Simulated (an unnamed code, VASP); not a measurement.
# Cross-check of HW4S8I between VASP and the unnamed code, part 2 of 2

Wanted: the spread between two codes on one cell, functional and k mesh.

VASP 6.6.1 and the unnamed code.

So far: The starting structure; the unnamed code: single point, LDA.

## Step 3: VASP: single point, LDA

Level of this step: LDA, no spin polarisation; plane waves and PAW (S, W, I, H) (VASP).

The same cell, functional (in two slightly different forms), mesh and smearing now go to VASP, with its own data sets and cutoff.

Lines of VASP's logs that name or quote its potential files are left out.

Input file INCAR:

```
SYSTEM = HW4S8I
PREC = Normal
ENCUT = 300
EDIFF = 1E-06
NELM = 120
ISMEAR = 0
SIGMA = 0.05
LREAL = Auto
ALGO = Fast
GGA = CA
NBANDS = 72
LORBIT = 11
LWAVE = .FALSE.
LCHARG = .TRUE.
NCORE = 4
IDIPOL = 3
LDIPOL = .TRUE.
DIPOL = 0.5 0.5 0.44
LVHAR = .TRUE.
LVACPOTAV = .TRUE.
NEDOS = 1500
```

Input file POSCAR:

```
HW4S8I
1.0
    6.3160015371      0.0000000000      0.0000000000
   -3.1580007687      5.4698177815      0.0000000000
    0.0000000000      0.0000000000     22.5008553070
S W I H
8 4 1 1
Direct
    0.6666666700      0.3333333300      0.3377649400
    0.6666666700      0.8333333300      0.3377649400
    0.1666666700      0.3333333300      0.3377649400
    0.1666666700      0.8333333300      0.3377649400
    0.6682105135      0.3329080731      0.4753175600
    0.6680451495      0.8351752410      0.4753265758
    0.1671121563      0.3336928444      0.4755880331
    0.1674700360      0.8337178751      0.4756094880
    0.3340429338      0.1669374982      0.4067681275
    0.3340244378      0.6671531284      0.4067308403
    0.8339881466      0.1669923589      0.4063750836
    0.8337243160      0.6668648932      0.4067287254
    0.4714295017      0.4842118204      0.6132732993
    0.6863331914      0.5685456008      0.6632097188
```

Input file KPOINTS:

```
Automatic mesh
0
Gamma
3 3 1
0 0 0
```

PAW data sets: S, W, I and H (LDA family, release 64).

Started as:

```console
$ mpirun -np 4 vasp_std
```

Numbers of over 12 decimals in the logs are rounded to 6 here.

The log of the run:

```text
[banner, memory and clock lines left out]
running    4 mpi-ranks, on    1 nodes
 distrk:  each k-point on    4 cores,    1 groups
 distr:  one band on    4 cores,    1 groups

 POSCAR found type information on POSCAR S W I H
 POSCAR found :  4 types and      14 ions
 LDA part: xc-table for (Slater(with rela. corr.)+CA(PZ))
 , standard interpolation
 POSCAR, INCAR and KPOINTS ok, starting setup
 FFT: planning ... GRIDC
 FFT: planning ... GRID_SOFT
 FFT: planning ... GRID
 WAVECAR not read
 entering main loop
       N       E                     dE             d eps       ncg     rms          rms(c)
DAV:   1     0.437589800670E+03    0.43759E+03   -0.20761E+04   728   0.551E+02
DAV:   2    -0.509807346907E+02   -0.48857E+03   -0.45685E+03  1080   0.154E+02
DAV:   3    -0.113906114655E+03   -0.62925E+02   -0.61973E+02   944   0.596E+01
DAV:   4    -0.115684430943E+03   -0.17783E+01   -0.17733E+01  1008   0.119E+01
DAV:   5    -0.115716612677E+03   -0.32182E-01   -0.32167E-01   936   0.138E+00    0.613E+01
RMM:   6    -0.110800338156E+03    0.49163E+01   -0.10420E+01   816   0.723E+00    0.265E+01
RMM:   7    -0.110019966022E+03    0.78037E+00   -0.31665E+00   831   0.450E+00    0.118E+01
RMM:   8    -0.109993948876E+03    0.26017E-01   -0.11533E+00   923   0.278E+00    0.196E+00
RMM:   9    -0.109960157312E+03    0.33792E-01   -0.15550E-01   875   0.145E+00    0.193E+00
RMM:  10    -0.109961016506E+03   -0.85919E-03   -0.28889E-02   949   0.483E-01    0.139E+00
RMM:  11    -0.109961744031E+03   -0.72752E-03   -0.62234E-03   992   0.233E-01    0.745E-01
RMM:  12    -0.109962156449E+03   -0.41242E-03   -0.25107E-03   907   0.120E-01    0.349E-01
RMM:  13    -0.109962302111E+03   -0.14566E-03   -0.10205E-03   952   0.776E-02    0.140E-01
RMM:  14    -0.109962571987E+03   -0.26988E-03   -0.23772E-04   921   0.445E-02    0.621E-02
[...]
RMM:  18    -0.109963940071E+03   -0.59575E-04   -0.11829E-05   902   0.748E-03    0.187E-02
RMM:  19    -0.109964001557E+03   -0.61486E-04   -0.41437E-06   830   0.514E-03    0.447E-03
RMM:  20    -0.109964044303E+03   -0.42746E-04   -0.32742E-06   822   0.430E-03    0.301E-03
RMM:  21    -0.109964058402E+03   -0.14099E-04   -0.15501E-06   772   0.281E-03    0.416E-03
RMM:  22    -0.109964067959E+03   -0.95572E-05   -0.60194E-07   719   0.166E-03    0.213E-03
RMM:  23    -0.109964069871E+03   -0.19117E-05   -0.15996E-07   537   0.789E-04    0.187E-03
RMM:  24    -0.109964076207E+03   -0.63359E-05   -0.21667E-07   666   0.962E-04    0.253E-03
RMM:  25    -0.109964076812E+03   -0.60546E-06   -0.38397E-08   459   0.602E-04
|                                                                             |
|           W    W    AA    RRRRR   N    N  II  N    N   GGGG   !!!           |
|           W    W   A  A   R    R  NN   N  II  NN   N  G    G  !!!           |
|           W    W  A    A  R    R  N N  N  II  N N  N  G       !!!           |
|           W WW W  AAAAAA  RRRRR   N  N N  II  N  N N  G  GGG   !            |
|           WW  WW  A    A  R   R   N   NN  II  N   NN  G    G                |
|           W    W  A    A  R    R  N    N  II  N    N   GGGG   !!!           |
|                                                                             |
|     Did not find any points to average over, which means that no vacuum     |
|     field-free region was found. Please increase the size of  your cell     |
|     in the dimension of the dipole correction to obtain accurate            |
|     workfunction values.                                                    |
|                                                                             |

   1 F= -.10996408E+03 E0= -.10996408E+03  d E =-.210501E-11
```

Parts of OUTCAR (step 3):

```text
ion  position               nearest neighbor table
   1  0.667  0.333  0.338-  11 2.39   9 2.39  12 2.40
   2  0.667  0.833  0.338-  11 2.39  10 2.39  12 2.40
   3  0.167  0.333  0.338-  11 2.39  10 2.40   9 2.40
   4  0.167  0.833  0.338-  12 2.39  10 2.40   9 2.40
   5  0.668  0.333  0.475-  11 2.39  12 2.39   9 2.39
   6  0.668  0.835  0.475-  11 2.39  12 2.39  10 2.39
   7  0.167  0.334  0.476-  10 2.39   9 2.39  11 2.40
   8  0.167  0.834  0.476-   9 2.39  10 2.39  12 2.39
   9  0.334  0.167  0.407-   5 2.39   1 2.39   8 2.39   7 2.39   4 2.40   3 2.40  10 3.16  12 3.16
                            11 3.16  11 3.16  12 3.16  10 3.16
  10  0.334  0.667  0.407-   2 2.39   6 2.39   8 2.39   7 2.39   4 2.40   3 2.40   9 3.16  12 3.16
                            11 3.16  11 3.16  12 3.16   9 3.16
  11  0.834  0.167  0.406-   3 2.39   5 2.39   6 2.39   2 2.39   1 2.39   7 2.40  10 3.16   9 3.16
                            12 3.16  12 3.16   9 3.16  10 3.16
  12  0.834  0.667  0.407-   5 2.39   6 2.39   4 2.39   8 2.39   2 2.40   1 2.40   9 3.16  10 3.16
                            11 3.16  11 3.16  10 3.16   9 3.16
  13  0.471  0.484  0.613-  14 1.63
  14  0.686  0.569  0.663-  13 1.63

  LATTYP: Found a hexagonal cell.
 ALAT       =     6.3160015371
 C/A-ratio  =     3.5625158061

 Subroutine GETGRP returns: Found  1 space group operations
 (whereof  1 operations were pure point group operations)

The static configuration has the point symmetry C_1 .

 Found      5 irreducible k-points:

   k-points           NKPTS =      5   k-points in BZ     NKDIM =      5   number of bands    NBANDS=     72

   dimension x,y,z NGX =    28 NGY =   28 NGZ =   96
   dimension x,y,z NGXF=    56 NGYF=   56 NGZF=  192

   ENCUT  =  300.0 eV  22.05 Ry    4.70 a.u.   8.92  8.92 31.78*2*pi/ulx,y,z

   NELECT =      80.0000    total number of electrons

 k-points in reciprocal lattice and weights: Automatic mesh
   0.00000000  0.00000000  0.00000000       0.111
   0.33333333 -0.00000000  0.00000000       0.222
   0.00000000  0.33333333  0.00000000       0.222
  -0.33333333  0.33333333  0.00000000       0.222
   0.33333333  0.33333333  0.00000000       0.222

 dipolmoment           0.000000      0.000000     -0.079876 electrons x Angstroem

 average (electrostatic) potential at core
       1 -94.0036       2 -94.0029       3 -94.0049       4 -94.0089       5 -93.9948
       6 -93.9966       7 -94.0636       8 -94.0106       9 -48.1246      10 -48.1229
      11 -48.0946      12 -48.1141      13 -98.0497      14 -39.5407

 E-fermi :  -1.9259

 k-point     1 :       0.0000    0.0000    0.0000
  band No.  band energies     occupation
    ...
     36      -3.3485      2.00000
     37      -3.1252      2.00000
     38      -3.0544      2.00000
     39      -3.0151      2.00000
     40      -2.1557      2.00000
     41       0.6795      0.00000
     42       0.6811      0.00000
     43       0.6816      0.00000
     44       0.7693      0.00000
     45       0.7724      0.00000
    ...

 k-point     2 :       0.3333   -0.0000    0.0000
  band No.  band energies     occupation
    ...
     36      -3.3532      2.00000
     37      -3.1756      2.00000
     38      -2.8222      2.00000
     39      -2.8085      2.00000
     40      -2.5045      2.00000
     41       0.2315      0.00000
     42       0.3902      0.00000
     43       0.4022      0.00000
     44       0.4204      0.00000
     45       0.4236      0.00000
    ...

 k-point     3 :       0.0000    0.3333    0.0000
  band No.  band energies     occupation
    ...
     36      -3.3301      2.00000
     37      -3.2054      2.00000
     38      -2.8296      2.00000
     39      -2.8039      2.00000
     40      -2.5051      2.00000
     41       0.2429      0.00000
     42       0.3714      0.00000
     43       0.4013      0.00000
     44       0.4203      0.00000
     45       0.4571      0.00000
    ...

  Total       -5.1751230     -5.0970153     -0.8692372     -0.0877731     -0.3376567     -0.5751019
  in kB      -10.6663823    -10.5053955     -1.7915741     -0.1809080     -0.6959400     -1.1853355
  external PRESSURE =      -7.6544506 kB  Pullay stress =       0.0000000 kB

  energy-cutoff  :      300.00
  volume of cell :      777.35
      direct lattice vectors                 reciprocal lattice vectors
     6.316001537  0.000000000  0.000000000     0.158328017  0.091410723  0.000000000
    -3.158000769  5.469817781  0.000000000     0.000000000  0.182821447  0.000000000
     0.000000000  0.000000000 22.500855307     0.000000000  0.000000000  0.044442755

 POSITION                                       TOTAL-FORCE (eV/Angst)
 -----------------------------------------------------------------------------------
      3.15800      1.82327      7.60000        -0.006785      0.028856      0.001560
      1.57900      4.55818      7.60000         0.025253     -0.020421     -0.000536
      0.00000      1.82327      7.60000         0.079016      0.042504      0.044586
     -1.57900      4.55818      7.60000         0.021896      0.018244      0.071664
      3.16909      1.82095     10.69505        -0.016079      0.009019      0.015468
      1.58189      4.56826     10.69525         0.002585     -0.017389      0.012848
      0.00168      1.82524     10.70114        -0.000530     -0.002520     -0.008427
     -1.57514      4.56028     10.70162        -0.019394     -0.009478      0.009416
      1.58263      0.91312      9.15263         0.007067     -0.005628     -0.043181
      0.00283      3.64921      9.15179        -0.004038      0.006577     -0.045443
      4.74011      0.91342      9.14379        -0.012064     -0.007081     -0.031301
      3.15984      3.64763      9.15174        -0.008544     -0.007631     -0.037683
      1.44841      2.64855     13.79917        -0.032352     -0.024637      0.022403
      2.53941      3.10984     14.92279        -0.036031     -0.010415     -0.011374
 -----------------------------------------------------------------------------------
    total drift:                                0.009043      0.016672     -0.024326

  FREE ENERGIE OF THE ION-ELECTRON SYSTEM (eV)
  ---------------------------------------------------
  free  energy   TOTEN  =      -109.9640768123 eV

  energy  without entropy=     -109.9640768123  energy(sigma->0) =     -109.96407681

 vacuum level on the upper side and lower side of the slab         3.355         3.773

 total charge
# of ion       s       p       d       tot
------------------------------------------
    1        1.357   2.366   0.000   3.723
    2        1.357   2.366   0.000   3.723
    3        1.357   2.366   0.000   3.723
    4        1.357   2.364   0.000   3.721
    5        1.360   2.363   0.000   3.723
    6        1.359   2.364   0.000   3.723
    7        1.354   2.370   0.000   3.724
    8        1.357   2.366   0.000   3.722
    9        0.572   0.725   4.379   5.677
   10        0.572   0.726   4.380   5.678
   11        0.574   0.730   4.391   5.695
   12        0.572   0.726   4.380   5.678
   13        1.516   2.780   0.029   4.326
   14        0.484   0.020   0.000   0.503
--------------------------------------------------
tot         15.147  24.632  17.559  57.338

[... 2 further parts left out ...]
```

This run has no spin polarisation, although W can carry a moment. The data set W keeps the semicore shell frozen, which is cheaper and a little less accurate.

## Step 4: Side by side

Known differences besides the PAW data sets themselves: the two LDA forms differ slightly; the data sets hold 122 valence electrons in the unnamed code (default PAW (the set named soft_2) files) and 80 in VASP; the cutoff is 420 eV in the unnamed code and 300 eV in VASP (PREC = Normal, projectors in real space); the unnamed code makes its cores anew for this functional, VASP keeps those of its LDA data sets. Total energies have different zeros and are not compared.

Both answers:

| quantity | unnamed code | VASP | difference |
| --- | --- | --- | --- |
| gap on the k mesh (eV) | 1.764 | 1.783 | -0.018 |

Forces on 10 of the 14 atoms, picked by the larger force of the two programs (eV/Å; atoms numbered as in POSCAR):

| atom | unnamed code x, y, z | VASP x, y, z |
| --- | --- | --- |
| S1 | -0.006, 0.030, -0.010 | -0.007, 0.029, 0.002 |
| S2 | 0.026, -0.019, -0.012 | 0.025, -0.020, -0.001 |
| S3 | 0.078, 0.043, 0.035 | 0.079, 0.043, 0.045 |
| S4 | 0.022, 0.019, 0.060 | 0.022, 0.018, 0.072 |
| W9 | 0.006, -0.005, -0.038 | 0.007, -0.006, -0.043 |
| W10 | -0.003, 0.007, -0.038 | -0.004, 0.007, -0.045 |
| W11 | -0.014, -0.007, -0.031 | -0.012, -0.007, -0.031 |
| W12 | -0.010, -0.008, -0.030 | -0.009, -0.008, -0.038 |
| I13 | 0.016, -0.013, 0.072 | -0.032, -0.025, 0.022 |
| H14 | -0.080, -0.028, -0.059 | -0.036, -0.010, -0.011 |

The forces differ by 16 meV/Å r.m.s., which is 58.4 % of the r.m.s. force of 0.03 eV/Å (both taken over all components).

## Step 5: Further runs

The difference is large enough to ask for its cause, so further runs change the set-up of one program at a time, as the table lists.

| run | r.m.s. force difference (meV/Å) |
| --- | --- |
| as above | 16 |
| cores kept as stored, as VASP does, whose cores stay as stored | 17 |
| norm-conserving potentials (cutoff 1007 eV) | 24 |

Wall times of the further runs, in the table's order: the unnamed code 10 s and the unnamed code 38 s, on 4 threads of Arm Neoverse V1, shared host.

## Step 6: Results

| Quantity | Value |
| --- | --- |
| r.m.s. force difference (single point, LDA) | 16 meV/Å |

The r.m.s. force difference is 16 meV/Å (single point, LDA), beyond the 12 meV/Å picked in this series as the mark of a large difference. For single point, LDA: no further run halves the r.m.s. force difference; only the unnamed code's side was varied. 1 further run on this material is not shown. How closely two codes agree says nothing of how well the functional describes the real material.

[Lines on the potential files, build, host, timing and source positions are cut from VASP's logs without a mark.]

[Logs are printed without paths, hosts, clocks, repeated set-up lines and the standing remarks that a program may print on its own settings, such as how far it seeks lower states.]

[Hosts, paths, dates, database ids (printed as entryN), source tags and the programs' standing remarks are cut or masked in the printed files.]
